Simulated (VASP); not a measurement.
# ZrTiB2 (Amm2) in VASP: single point with PBEsol

Aim: the single point of ZrTiB2 with PBEsol.

Everything below comes from runs of VASP 6.6.1. Logs are shortened: lines on timing, memory, paths and dates and some standing lists are left out, and cuts for length are marked.

### 1 The cell of the first run

It takes space group Amm2 (No. 38, orthorhombic). The conventional cell has a = 3.126 Å, b = 3.324 Å, c = 8.736 Å, α = 90.00°, β = 90.00°, γ = 90.00°. Within 3.4 Å of Ti (site symmetry mm2) lie 7 B at 2.40 to 2.61 Å and 6 Zr at 2.92 to 2.98 Å and 4 Ti at 3.13 to 3.32 Å. Zr (site symmetry mm2) has 7 B at 2.41 to 2.58 Å and 6 Ti at 2.92 to 2.98 Å and 4 Zr at 3.13 to 3.32 Å within 3.4 Å. Within 2.6 Å of B (site symmetry mm2) lie 2 B at 1.86 Å and 4 Ti at 2.40 Å and 3 Zr at 2.44 to 2.58 Å. Within 2.5 Å of B (site symmetry mm2) lie 2 B at 1.86 Å and 4 Zr at 2.41 Å and 2 Ti at 2.42 Å.

### 2 Single point, PBEsol (Nb replaced by Zr, lengths x 1.013, strained)

Contents of INCAR:

```
SYSTEM = ZrTiB2
ALGO = Normal
EDIFF = 1E-6
ENCUT = 520
GGA = PS
ISIF = 2
ISMEAR = 0
LASPH = .TRUE.
LCHARG = .FALSE.
LREAL = .FALSE.
LWAVE = .FALSE.
NBANDS = 23
NELM = 100
PREC = Accurate
SIGMA = 0.1
```

Contents of KPOINTS:

```
k-points
0
G
  6 6 6
  0 0 0
```

Contents of POSCAR:

```
ZrTiB2
1.0
    3.1261217386      0.0000000000      0.0000000000
    0.0000000000      1.6620297534      4.3679509394
    0.0000000000     -1.6620297534      4.3679509394
Ti Zr B
1 1 2
Direct
    0.0000000000      0.1445118500      0.1445118500
    0.5000000000      0.8536045900      0.8536045900
    0.5000000000      0.5584113300      0.5584113300
    0.0000000000      0.4434722300      0.4434722300
```

Potentials or basis: VASP PAW PBE potentials, release 64 (Ti_sv, Zr_sv, B).

Started as:

```
$ cat potpaw_PBE.64/Ti_sv/POTCAR potpaw_PBE.64/Zr_sv/POTCAR potpaw_PBE.64/B/POTCAR > POTCAR
$ mpirun -np 1 vasp_std > vasp.out
```

OUTCAR:

```text
SYSTEM = ZrTiB2
   EDIFF = 1E-6
   ENCUT = 520
   GGA = PS
   ISIF = 2
   ISMEAR = 0
   LASPH = .TRUE.
   LREAL = .FALSE.
   NELM = 100
   PREC = Accurate

 ion  position               nearest neighbor table
   1  0.000  0.145  0.145-   3 2.40   3 2.40   3 2.40   3 2.40   4 2.42   4 2.42   2 2.92   2 2.92
                             2 2.92   2 2.92   2 2.98   2 2.98
   2  0.500  0.854  0.854-   4 2.41   4 2.41   4 2.41   4 2.41   3 2.44   3 2.44   3 2.58   1 2.92
                             1 2.92   1 2.92   1 2.92   1 2.98   1 2.98
   3  0.500  0.558  0.558-   4 1.86   4 1.86   1 2.40   1 2.40   1 2.40   1 2.40   2 2.44   2 2.44
                             2 2.58
   4  0.000  0.443  0.443-   3 1.86   3 1.86   2 2.41   2 2.41   2 2.41   2 2.41   1 2.42   1 2.42

  LATTYP: Found a base centered orthorhombic cell.
 ALAT       =     3.3240595068
 B/A-ratio  =     2.6280822774
 C/A-ratio  =     0.9404530010

  Lattice vectors:

 A1 = (   0.0000000000,   1.6620297534,  -4.3679509394)
 A2 = (   0.0000000000,   1.6620297534,   4.3679509394)
 A3 = (   3.1261217386,   0.0000000000,   0.0000000000)

Analysis of symmetry for initial positions (statically):
=====================================================================
 Subroutine PRICEL returns:
 Original cell was already a primitive cell.

 Routine SETGRP: Setting up the symmetry group for a
 base centered orthorhombic supercell.

 Subroutine GETGRP returns: Found  4 space group operations
 (whereof  4 operations were pure point group operations)
 out of a pool of  8 trial point group operations.

The static configuration has the point symmetry C_2v.

Analysis of symmetry for dynamics (positions and initial velocities):
=====================================================================
 Subroutine PRICEL returns:
 Original cell was already a primitive cell.

 Routine SETGRP: Setting up the symmetry group for a
 base centered orthorhombic supercell.

 Subroutine GETGRP returns: Found  4 space group operations
 (whereof  4 operations were pure point group operations)
 out of a pool of  8 trial point group operations.

The dynamic configuration has the point symmetry C_2v.

 Subroutine INISYM returns: Found  4 space group operations
 (whereof  4 operations are pure point group operations),
 and found     1 'primitive' translations

----------------------------------------------------------------------------------------

                                     Primitive cell

  volume of cell :      45.3892

  direct lattice vectors                    reciprocal lattice vectors
     3.126121739  0.000000000  0.000000000     0.319885175  0.000000000  0.000000000
     0.000000000  1.662029753  4.367950939     0.000000000  0.300836973  0.114470150
     0.000000000 -1.662029753  4.367950939     0.000000000 -0.300836973  0.114470150

  length of vectors
     3.126121739  4.673471762  4.673471762     0.319885175  0.321879325  0.321879325

  position of ions in fractional coordinates (direct lattice)
     0.000000000  0.144511850  0.144511850
     0.500000000  0.853604590  0.853604590
     0.500000000  0.558411330  0.558411330
     0.000000000  0.443472230  0.443472230

  ion indices of the primitive-cell ions
   primitive index   ion index
                 1           1
                 2           2
                 3           3
                 4           4

----------------------------------------------------------------------------------------

 KPOINTS: k-points

Automatic generation of k-mesh.
 Grid dimensions read from file:
 generate k-points for:    6    6    6

 Generating k-lattice:

  Cartesian coordinates                     Fractional coordinates (reciprocal lattice)
     0.053314196  0.000000000  0.000000000     0.166666667  0.000000000  0.000000000
     0.000000000  0.050139495  0.019078358     0.000000000  0.166666667  0.000000000
     0.000000000 -0.050139495  0.019078358     0.000000000  0.000000000  0.166666667

  Length of vectors
     0.053314196  0.053646554  0.053646554

  Shift w.r.t. Gamma in fractional coordinates (k-lattice)
     0.000000000  0.000000000  0.000000000

 Subroutine IBZKPT returns following result:
 ===========================================

 Found     52 irreducible k-points:

 Following reciprocal coordinates:
            Coordinates               Weight
  0.000000  0.000000  0.000000      1.000000
  0.166667  0.000000  0.000000      2.000000
  0.333333  0.000000  0.000000      2.000000
  0.500000  0.000000  0.000000      1.000000
  0.000000  0.166667 -0.000000      4.000000
  0.166667  0.166667 -0.000000      8.000000
[... 16 lines left out ...]
  0.333333  0.333333  0.166667      8.000000
  0.500000  0.333333  0.166667      4.000000
 [... further k-points ...]
   k-points           NKPTS =     52   k-points in BZ     NKDIM =     52   number of bands    NBANDS=     23
   number of dos      NEDOS =    301   number of ions     NIONS =      4
   total plane-waves  NPLWV =  31104
   dimension x,y,z NGX =    24 NGY =   36 NGZ =   36
   dimension x,y,z NGXF=    48 NGYF=   72 NGZF=   72
   ions per type =               1   1   2
   NGX,Y,Z   is equivalent  to a cutoff of  12.76, 12.81, 12.81 a.u.
   NGXF,Y,Z  is equivalent  to a cutoff of  25.53, 25.61, 25.61 a.u.
 SYSTEM =  ZrTiB2
   PREC   = accura    normal or accurate (medium, high low for compatibility)
   ISTART =      0    job   : 0-new  1-cont  2-samecut
   ICHARG =      2    charge: 1-file 2-atom 10-const
   ISPIN  =      1    spin polarized calculation?
   LNONCOLLINEAR =      F non collinear calculations
   LSORBIT =      F    spin-orbit coupling
   LASPH  =      T    aspherical Exc in radial PAW
   ENCUT  =  520.0 eV  38.22 Ry    6.18 a.u.   5.81  8.69  8.69*2*pi/ulx,y,z
   NELM   =    100;   NELMIN=  2; NELMDL= -5     # of ELM steps
   EDIFF  = 0.1E-05   stopping-criterion for ELM
   LREAL  =      F    real-space projection
   EDIFFG = 0.1E-04   stopping-criterion for IOM
   NSW    =      0    number of steps for IOM
   IBRION =     -1    ionic relax: 0-MD 1-quasi-New 2-CG
   NFREE  =      0    steps in history (QN), initial steepest desc. (CG)
   ISIF   =      2    stress and relaxation
   ISYM   =      2    0-nonsym 1-usesym 2-fastsym
   POTIM  = 0.5000    time-step for ionic-motion
   TEBEG  =    0.0;   TEEND  =   0.0 temperature during run
   PSTRESS=    0.0 pullay stress
   NELECT =      30.0000    total number of electrons
   NUPDOWN=      -1.0000    fix difference up-down
   EMIN   =  10.00;   EMAX   =-10.00  energy-range for DOS
   EFERMI =   0.00;   METHOD = LEGACY
   ISMEAR =     0;   SIGMA  =   0.10  broadening in eV -4-tet -1-fermi 0-gaus
   EFERMI_NEDOS =   21; number of points for ismear=-14 and -15
   IALGO  =     38    algorithm
   IMIX   =      4    mixing-type and parameters
     AMIX     =   0.40;   BMIX     =  1.00
     AMIX_MAG =   1.60;   BMIX_MAG =  1.00
  volume/ion in A,a.u.               =      11.35        76.58
  Fermi-wavevector in a.u.,A,eV,Ry     =   1.426038  2.694821 27.668596  2.033584
  Thomas-Fermi vector in A             =   2.546358
   LORBIT       =      0    0 simple, 1 ext, 2 COOP (PROOUT), +10 PAW based schemes
   GGA     = PS    functional components
   LHFCALC =     F    Hartree Fock is set to
   AEXX    =    0.0000 exact exchange contribution
   IVDW    =     0    specifies the selected vdW correction
   LEPSILON=     F    determine dielectric tensor
   LRPA    =     F    only Hartree local field effects (RPA)
 non-spin polarized calculation
 Gauss-broadening in eV      SIGMA  =   0.10
  energy-cutoff  :      520.00
  volume of cell :       45.39
 maximum number of plane-waves:      1249
 NGX is ok and might be reduce to    24
   NGX = 11   NGY = 17   NGZ = 17

 number of electron      30.0000001 magnetization

 Free energy of the ion-electron system (eV)
  ---------------------------------------------------
  ext. energy  EPLUGINS =         0.00000000
  ---------------------------------------------------
  free energy    TOTEN  =       -34.43780091 eV

  energy without entropy =      -34.42281547  energy(sigma->0) =      -34.43030819

 E-fermi :   9.5303     XC(G=0): -12.5287

 val. band max:        9.5111757612   @ k =   0.1667   0.3333  -0.0000
 cond. band min:       9.5366488047   @ k =   0.0000   0.3333   0.3333
 fundamental gap:      0.0254730434
 Fermi energy:         9.5303159903

 k-point     1 :       0.0000    0.0000    0.0000
  band No.  band energies     occupation
      1     -46.4992      2.00000
      2     -37.8489      2.00000
      3     -22.9293      2.00000
      4     -22.8731      2.00000
      5     -22.7277      2.00000
      6     -16.1045      2.00000
[... 15 lines left out ...]
     22      15.2290      0.00000
     23      15.9769      0.00000

 k-point     2 :       0.1667    0.0000    0.0000
  band No.  band energies     occupation
      1     -46.4944      2.00000
      2     -37.8320      2.00000
      3     -22.9204      2.00000
      4     -22.8670      2.00000
      5     -22.7771      2.00000
      6     -16.0910      2.00000
[... 15 lines left out ...]
     22      16.0559      0.00000
     23      17.3097      0.00000

 k-point     3 :       0.3333    0.0000    0.0000
  band No.  band energies     occupation
      1     -46.4849      2.00000
      2     -37.7979      2.00000
      3     -22.9027      2.00000
      4     -22.8747      2.00000
      5     -22.8548      2.00000
      6     -16.2622      2.00000
[... 15 lines left out ...]
     22      15.5334      0.00000
     23      16.9200      0.00000
[... 495 lines left out ...]
 k-point    23 :       0.3333    0.3333    0.1667
  band No.  band energies     occupation
      1     -46.4825      2.00000
      2     -37.7887      2.00000
      3     -22.9033      2.00000
      4     -22.8866      2.00000
      5     -22.8754      2.00000
      6     -16.2320      2.00000
[... 15 lines left out ...]
     22      15.6609      0.00000
     23      16.6108      0.00000

 k-point    24 :       0.5000    0.3333    0.1667
  band No.  band energies     occupation
      1     -46.4778      2.00000
      2     -37.7711      2.00000
      3     -22.9269      2.00000
      4     -22.8974      2.00000
      5     -22.8798      2.00000
      6     -16.4053      2.00000
[... 15 lines left out ...]
     22      15.7871      0.00000
     23      17.1455      0.00000

 [... further k-points ...]
[... 5 lines left out ...]
  --------------------------------------------------------------------------------------
  -------------------------------------------------------------------------------------
  Total        1.6369421      3.5810362      2.3389047      0.0000000      0.0000000      0.0000000
  in kB       57.7818525    126.4057613     82.5601901      0.0000000      0.0000000      0.0000000
  external PRESSURE =      88.9159346 kB  Pullay stress =       0.0000000 kB

 VOLUME and BASIS-vectors are now :
 -----------------------------------------------------------------------------
  energy-cutoff  :      520.00
  volume of cell :       45.39
      direct lattice vectors                 reciprocal lattice vectors
     3.126121739  0.000000000  0.000000000     0.319885175  0.000000000  0.000000000
     0.000000000  1.662029753  4.367950939     0.000000000  0.300836973  0.114470150
     0.000000000 -1.662029753  4.367950939     0.000000000 -0.300836973  0.114470150

 POSITION                                       TOTAL-FORCE (eV/Angst)
 -----------------------------------------------------------------------------------
      0.00000      0.00000      1.26244         0.000000      0.000000     -0.889539
      1.56306      0.00000      7.45701         0.000000      0.000000     -0.196551
      1.56306      0.00000      4.87823         0.000000      0.000000      0.179486
      0.00000      0.00000      3.87413         0.000000      0.000000      0.906604
 -----------------------------------------------------------------------------------
    total drift:                                0.000000     -0.000000      0.000429

  FREE ENERGIE OF THE ION-ELECTRON SYSTEM (eV)
  ---------------------------------------------------
  free  energy   TOTEN  =       -34.4378009100 eV

  energy  without entropy=      -34.4228154711  energy(sigma->0) =      -34.43030819
```

Run time: 24 s. Hardware: 1 thread of Intel Xeon 6975P-C (Granite Rapids), shared host; peak memory 0.21 GiB.

Results:

| Property | Result |
| --- | --- |
| Free energy | -34.4378 eV |
| Pressure | 8.9 GPa |
| Largest force | 0.907 eV/Å |
| Band gap on the k mesh | zero (bands 15 and 16 overlap by 1.55 eV) |

Forces in eV/Å, atoms in the order of the input:
```
Ti   0.000  0.000 -0.890
Zr   0.000  0.000 -0.197
B    0.000  0.000  0.179
B    0.000  0.000  0.907
```

Stress tensor (GPa, compression positive):
```
 5.78  0.00  0.00
 0.00 12.64  0.00
 0.00  0.00  8.26
```

Caveat: the cell differs from its parent crystal (Nb replaced by Zr, lengths x 1.013, strained); the pressure is far from zero, so the cell isn’t at rest at this level; the potentials were made for another functional, which shifts forces and pressure.
